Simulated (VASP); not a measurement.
# La3GaBr3 (Pm-3m) in VASP: relaxation of the atoms with r2SCAN

Aim: the relaxation of the atoms of La3GaBr3 with r2SCAN.

All numbers are computed with VASP 6.6.1; they aren't measurements. Logs are shortened: lines on timing, memory, paths and dates and some standing lists are left out, and cuts for length are marked.

## (1) The cell of the first run

It takes space group Pm-3m (No. 221, cubic). Conventional cell: a = 6.263 Å, b = 6.263 Å, c = 6.263 Å, α = 90.00°, β = 90.00°, γ = 90.00°. La (site symmetry 4/mmm) has 2 Ga at 3.13 Å and 4 Br at 3.13 Å within 4.1 Å. Ga (site symmetry m-3m) has 6 La at 3.13 Å within 4.1 Å. Br (site symmetry 4/mmm) has 4 La at 3.13 Å within 4.1 Å.

## (2) Relaxation of the atoms, r2SCAN

POSCAR reads:

```
La3GaBr3
1.0
    6.2629523500      0.0000000000      0.0000000000
    0.0000000000      6.2629523500      0.0000000000
    0.0000000000      0.0000000000      6.2629523500
La Ga Br
3 1 3
Direct
    0.5000000000      0.5000000000      0.0000000000
    0.0000000000      0.5000000000      0.5000000000
    0.5000000000      0.0000000000      0.5000000000
    0.5000000000      0.5000000000      0.5000000000
    0.5000000000      0.0000000000      0.0000000000
    0.0000000000      0.5000000000      0.0000000000
    0.0000000000      0.0000000000      0.5000000000
```

INCAR.step1 reads:

```
PREC = Accurate ; ENCUT = 520
ISMEAR = -1 ; SIGMA = 0.1
LREAL = F ; LASPH = T
NELM = 60 ; GGA = PE
ALGO = Normal ; EDIFF = 1E-4
LWAVE = T ; LCHARG = F
KPAR = 4
```

INCAR.step2 reads:

```
PREC = Accurate ; ENCUT = 520
EDIFF = 1E-6 ; ISMEAR = -1
SIGMA = 0.1 ; LREAL = F
LASPH = T ; NELM = 60
ALGO = Normal ; ISIF = 2
LWAVE = F ; LCHARG = F
METAGGA = R2SCAN ; LMIXTAU = T
IBRION = 2 ; NSW = 50
EDIFFG = -0.01 ; ISTART = 1
KPAR = 4
```

KPOINTS reads:

```
regular mesh
0
Gamma
  6 6 6
```

Potentials or basis: VASP PAW PBE potentials, release 64 (La, Ga_d, Br).

Started as:

```console
$ cat potpaw_PBE.64/La/POTCAR potpaw_PBE.64/Ga_d/POTCAR potpaw_PBE.64/Br/POTCAR > POTCAR
$ cp INCAR.step1 INCAR
$ mpirun -np 4 vasp_std > vasp.out
$ cp INCAR.step2 INCAR
$ mpirun -np 4 vasp_std > vasp.out
```

OUTCAR:

```text
PREC = Accurate
   ENCUT = 520
   EDIFF = 1E-6
   ISMEAR = -1
   LREAL = F
   LASPH = T
   NELM = 60
   ISIF = 2
   METAGGA = R2SCAN
   IBRION = 2
   NSW = 50
   EDIFFG = -0.01
   ISTART = 1

 ion  position               nearest neighbor table
   1  0.500  0.500  0.000-   4 3.13   5 3.13   6 3.13   4 3.13   5 3.13   6 3.13
   2  0.000  0.500  0.500-   4 3.13   6 3.13   7 3.13   6 3.13   7 3.13   4 3.13
   3  0.500  0.000  0.500-   4 3.13   5 3.13   7 3.13   5 3.13   4 3.13   7 3.13
   4  0.500  0.500  0.500-   1 3.13   2 3.13   3 3.13   1 3.13   3 3.13   2 3.13
   5  0.500  0.000  0.000-   1 3.13   3 3.13   3 3.13   1 3.13
   6  0.000  0.500  0.000-   1 3.13   2 3.13   2 3.13   1 3.13
   7  0.000  0.000  0.500-   2 3.13   3 3.13   2 3.13   3 3.13

  LATTYP: Found a simple cubic cell.
 ALAT       =     6.2629523500

  Lattice vectors:

 A1 = (   6.2629523500,   0.0000000000,   0.0000000000)
 A2 = (   0.0000000000,   6.2629523500,   0.0000000000)
 A3 = (   0.0000000000,   0.0000000000,   6.2629523500)

Analysis of symmetry for initial positions (statically):
=====================================================================
 Subroutine PRICEL returns:
 Original cell was already a primitive cell.

 Routine SETGRP: Setting up the symmetry group for a
 simple cubic supercell.

 Subroutine GETGRP returns: Found 48 space group operations
 (whereof 48 operations were pure point group operations)
 out of a pool of 48 trial point group operations.

The static configuration has the point symmetry O_h .

Analysis of symmetry for dynamics (positions and initial velocities):
=====================================================================
 Subroutine PRICEL returns:
 Original cell was already a primitive cell.

 Routine SETGRP: Setting up the symmetry group for a
 simple cubic supercell.

 Subroutine GETGRP returns: Found 48 space group operations
 (whereof 48 operations were pure point group operations)
 out of a pool of 48 trial point group operations.

The dynamic configuration has the point symmetry O_h .

 Subroutine INISYM returns: Found 48 space group operations
 (whereof 48 operations are pure point group operations),
 and found     1 'primitive' translations

----------------------------------------------------------------------------------------

                                     Primitive cell
[... 99 lines left out ...]
   NSW    =     50    number of steps for IOM
   IBRION =      2    ionic relax: 0-MD 1-quasi-New 2-CG
   NFREE  =      1    steps in history (QN), initial steepest desc. (CG)
   ISIF   =      2    stress and relaxation
   ISYM   =      2    0-nonsym 1-usesym 2-fastsym
   POTIM  = 0.5000    time-step for ionic-motion
   TEBEG  =    0.0;   TEEND  =   0.0 temperature during run
   PSTRESS=    0.0 pullay stress
   NELECT =      67.0000    total number of electrons
   NUPDOWN=      -1.0000    fix difference up-down
   EMIN   =  10.00;   EMAX   =-10.00  energy-range for DOS
   EFERMI =   0.00;   METHOD = LEGACY
   ISMEAR =    -1;   SIGMA  =   0.10  broadening in eV -4-tet -1-fermi 0-gaus
   EFERMI_NEDOS =   21; number of points for ismear=-14 and -15
   IALGO  =     38    algorithm
   IMIX   =      4    mixing-type and parameters
     AMIX     =   0.40;   BMIX     =  1.00
     AMIX_MAG =   1.60;   BMIX_MAG =  1.00
  volume/ion in A,a.u.               =      35.09       236.83
  Fermi-wavevector in a.u.,A,eV,Ry     =   1.061665  2.006255 15.335557  1.127132
  Thomas-Fermi vector in A             =   2.197089
   LORBIT       =      0    0 simple, 1 ext, 2 COOP (PROOUT), +10 PAW based schemes
   METAGGA = R2SCAN    functional components
   LHFCALC =     F    Hartree Fock is set to
   AEXX    =    0.0000 exact exchange contribution
   IVDW    =     0    specifies the selected vdW correction
   LEPSILON=     F    determine dielectric tensor
   LRPA    =     F    only Hartree local field effects (RPA)
 conjugate gradient relaxation of ions
 non-spin polarized calculation
  energy-cutoff  :      520.00
  volume of cell :      245.66
 maximum number of plane-waves:      6704
 NGX is ok and might be reduce to    48
   NGX = 23   NGY = 23   NGZ = 23

 number of electron      66.9999998 magnetization

 Free energy of the ion-electron system (eV)
  ---------------------------------------------------
  ext. energy  EPLUGINS =         0.00000000
  ---------------------------------------------------
  free energy    TOTEN  =      -151.81380530 eV

  energy without entropy =     -151.74099747  energy(sigma->0) =     -151.77740138

 E-fermi :   5.5893     XC(G=0):  -9.0624

 val. band max:        5.5800152726   @ k =   0.5000   0.1667   0.1667
 cond. band min:       5.6881695764   @ k =   0.3333   0.3333   0.0000
 fundamental gap:      0.1081543039
 Fermi energy:         5.5893059344

 k-point     1 :       0.0000    0.0000    0.0000
  band No.  band energies     occupation
      1     -29.4629      2.00000
      2     -29.4328      2.00000
      3     -29.4328      2.00000
      4     -12.9461      2.00000
      5     -12.9461      2.00000
      6     -12.9461      2.00000
[... 849 lines left out ...]
     39       6.7277      0.00002
     40       6.7539      0.00002

------------------------ aborting loop because EDIFF is reached ----------------------------------------

  FORCE on cell =-STRESS in cart. coord.  units (eV):
  Direction    XX          YY          ZZ          XY          YZ          ZX
  --------------------------------------------------------------------------------------
  -------------------------------------------------------------------------------------
  Total       -3.7364697     -3.7364697     -3.7364697     -0.0000000     -0.0000000      0.0000000
  in kB      -24.3688327    -24.3688327    -24.3688327     -0.0000000     -0.0000000      0.0000000
  external PRESSURE =     -24.3688327 kB  Pullay stress =       0.0000000 kB

 VOLUME and BASIS-vectors are now :
 -----------------------------------------------------------------------------
  energy-cutoff  :      520.00
  volume of cell :      245.66
      direct lattice vectors                 reciprocal lattice vectors
     6.262952350  0.000000000  0.000000000     0.159669106  0.000000000  0.000000000
     0.000000000  6.262952350  0.000000000     0.000000000  0.159669106  0.000000000
     0.000000000  0.000000000  6.262952350     0.000000000  0.000000000  0.159669106

 POSITION                                       TOTAL-FORCE (eV/Angst)
 -----------------------------------------------------------------------------------
      3.13148      3.13148      0.00000         0.000000      0.000000      0.000000
      0.00000      3.13148      3.13148         0.000000      0.000000      0.000000
      3.13148      0.00000      3.13148         0.000000      0.000000      0.000000
      3.13148      3.13148      3.13148         0.000000      0.000000      0.000000
      3.13148      0.00000      0.00000         0.000000      0.000000      0.000000
      0.00000      3.13148      0.00000         0.000000      0.000000      0.000000
      0.00000      0.00000      3.13148         0.000000      0.000000      0.000000
 -----------------------------------------------------------------------------------
    total drift:                               -0.000000     -0.000000      0.000000

  FREE ENERGIE OF THE ION-ELECTRON SYSTEM (eV)
  ---------------------------------------------------
  free  energy   TOTEN  =      -151.8138052980 eV

  energy  without entropy=     -151.7409974655  energy(sigma->0) =     -151.77740138

 reached required accuracy - stopping structural energy minimisation
```

OUTCAR.step1:

```text
PREC = Accurate
   ENCUT = 520
   ISMEAR = -1
   LREAL = F
   LASPH = T
[... 1092 lines left out ...]
      3.13148      3.13148      3.13148         0.000000      0.000000      0.000000
      3.13148      0.00000      0.00000         0.000000      0.000000      0.000000
      0.00000      3.13148      0.00000         0.000000      0.000000      0.000000
      0.00000      0.00000      3.13148         0.000000      0.000000      0.000000
 -----------------------------------------------------------------------------------
    total drift:                                0.000000     -0.000000     -0.000000

  FREE ENERGIE OF THE ION-ELECTRON SYSTEM (eV)
  ---------------------------------------------------
  free  energy   TOTEN  =       -32.3492328223 eV

  energy  without entropy=      -32.2612231713  energy(sigma->0) =      -32.30522800
```

OSZICAR.step1:

```text
N       E                     dE             d eps       ncg     rms          rms(c)
DAV:   1     0.787261149999E+03    0.78726E+03   -0.25606E+04  1624   0.215E+03
DAV:   2     0.190229024493E+03   -0.59703E+03   -0.58380E+03  2256   0.440E+02
DAV:   3     0.152493261049E+01   -0.18870E+03   -0.18556E+03  2472   0.240E+02
DAV:   4    -0.304654348909E+02   -0.31990E+02   -0.30649E+02  2872   0.928E+01
DAV:   5    -0.333738913754E+02   -0.29085E+01   -0.28918E+01  2936   0.318E+01    0.591E+00
DAV:   6    -0.325409908038E+02    0.83290E+00   -0.58638E+00  2840   0.139E+01    0.340E+00
DAV:   7    -0.323352440677E+02    0.20575E+00   -0.20448E+00  3064   0.862E+00    0.130E+00
DAV:   8    -0.323412538992E+02   -0.60098E-02   -0.27605E-01  2936   0.321E+00    0.268E-01
DAV:   9    -0.323461799308E+02   -0.49260E-02   -0.52207E-02  2864   0.140E+00    0.205E-01
DAV:  10    -0.323489501431E+02   -0.27702E-02   -0.17702E-02  2816   0.692E-01    0.980E-02
DAV:  11    -0.323491107609E+02   -0.16062E-03   -0.36328E-03  2472   0.345E-01    0.356E-02
DAV:  12    -0.323491938620E+02   -0.83101E-04   -0.14328E-03  2136   0.179E-01    0.148E-02
DAV:  13    -0.323492328223E+02   -0.38960E-04   -0.21695E-04  1512   0.116E-01
   1 F= -.32349233E+02 E0= -.32305228E+02  d E =-.880097E-01
```

Run time: 5.4 min. Hardware: 4 MPI ranks of Intel Xeon Platinum 8488C (Sapphire Rapids), shared host; peak memory 0.51 GiB.

What came out:

```
Free energy             : -151.8138 eV
Pressure after relaxing : -2.4 GPa
Band gap on the k mesh  : zero (an odd number of electrons rules out a gap without spin polarisation)
```

Final structure:
```
La Ga Br
1.0
     6.26295    0.00000    0.00000
     0.00000    6.26295    0.00000
     0.00000    0.00000    6.26295
La Ga Br
3 1 3
Direct
  0.50000 0.50000 0.00000
  0.00000 0.50000 0.50000
  0.50000 0.00000 0.50000
  0.50000 0.50000 0.50000
  0.50000 0.00000 0.00000
  0.00000 0.50000 0.00000
  0.00000 0.00000 0.50000
```

Caveat: the relaxation stopped at its first step, so nothing moved; the PAW data sets were made with another functional, which shifts forces and pressure a little; spin-orbit coupling is left out, which moves the levels of the heavy elements; an odd number of electrons without spin polarisation forces a metal; a magnetic or distorted state may lie lower.

The gap in the log of VASP goes by the Fermi energy; the results here count the filled bands.